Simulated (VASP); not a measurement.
## Al2Au: electronic free energy of the static lattice less the lowest against volume, fitted and tested on a withheld row

System: Al2Au, 2 Al and 1 Au in the cell, space group Fm-3m. From the study “Al2Au: structure and properties in VASP”.

Method: LDA; plane waves and PAW (Al, Au) (VASP 6.6.1). Settings shared by all rows: PAW datasets (Al, Au), PAW release LDA 64, 7×7×7 k-mesh, ENCUT 400 eV, ISMEAR 1, SIGMA 0.2 eV. Spin-orbit coupling is left out, and with elements this heavy it would split and shift bands near the Fermi level. The k-sampling is coarse for a metal, so the Fermi level, pressures and the shape of the cell carry errors. With an odd electron count and no spin the cell is a metal by construction. Modes at Γ alone can't show that the crystal is stable at other wave vectors. No search among competing phases was made, and a listed structure need not be the one stable at ambient conditions. All values are for a static lattice at zero temperature.

Each row is one run; the cell is scaled evenly and the fractional positions agree within 0.0002.

The table, with one value held back:

| volume (Å³/atom) | electronic free energy of the static lattice less the lowest (meV/atom) |
| --- | --- |
| 16.582 | 27.50 |
| 16.935 | 11.79 |
| 17.288 | 2.87 |
| 17.64 | 0.00 |
| 17.993 | 2.54 |
| 18.346 | 9.90 |
| 18.699 | ? |

What electronic free energy of the static lattice less the lowest should the row at volume = 18.699 Å³/atom hold? Fit a suitable law to the other rows.

**Law.** Energy against volume follows the Birch–Murnaghan form, which is a polynomial in the Eulerian strain: third order, a cubic in t = (V/17.64)^(−2/3) − 1. In symbols, E = c0 + c1 t + c2 t² + c3 t³, with electronic free energy of the static lattice less the lowest in meV/atom.

**Fit.** Least squares on 6 rows gives c0 = 0.0046254, c1 = 5.3975, c2 = 15178.9 and c3 = 4962.19.

| volume (Å³/atom) | t | computed | fit | computed − fit |
| --- | --- | --- | --- | --- |
| 16.582 | 0.042096 | 27.50 | 27.500 | 0.000 |
| 16.935 | 0.027564 | 11.79 | 11.790 | 0.000 |
| 17.288 | 0.013528 | 2.87 | 2.868 | 0.002 |
| 17.64 | 0 | 0.00 | 0.005 | -0.005 |
| 17.993 | -0.013122 | 2.54 | 2.536 | 0.004 |
| 18.346 | -0.025822 | 9.90 | 9.901 | -0.001 |

The slope vanishes at t = -1.78e-4, so the minimum lies at V = 17.64 × (1 + t)^(−3/2) = 17.64 Å³/atom. There B = V d²E/dV² = (4/9)(1 + t)² (d²E/dt²) / V = 122 GPa.

**Prediction.** At volume = 18.699 Å³/atom, t = -0.038122, so the law predicts 21.583 meV/atom. The computed value is 21.56 meV/atom, 0.023 below the prediction. The row lies beyond the fitted rows, so this is an extrapolation. The miss is 8.8 times the rms residual of the fit, 0.003.

Wall times of the underlying runs (VASP, SCF, LDA, Al2Au, 3 atoms, k-mesh 7×7×7, cutoff 400 eV): 3 runs, 3.2 to 3.4 s each, on 2 MPI ranks of Intel Xeon 6975P-C (Granite Rapids), shared host.

[Hosts, paths, dates, database ids (printed as entryN), source tags and the programs' standing remarks are cut or masked in the printed files.]

[A measured line is paired with the nearest computed mode of its activity, which favours agreement.]

[In band tables of VASP the shares of atoms and orbitals are scaled to a sum of 1 inside the atoms' spheres.]
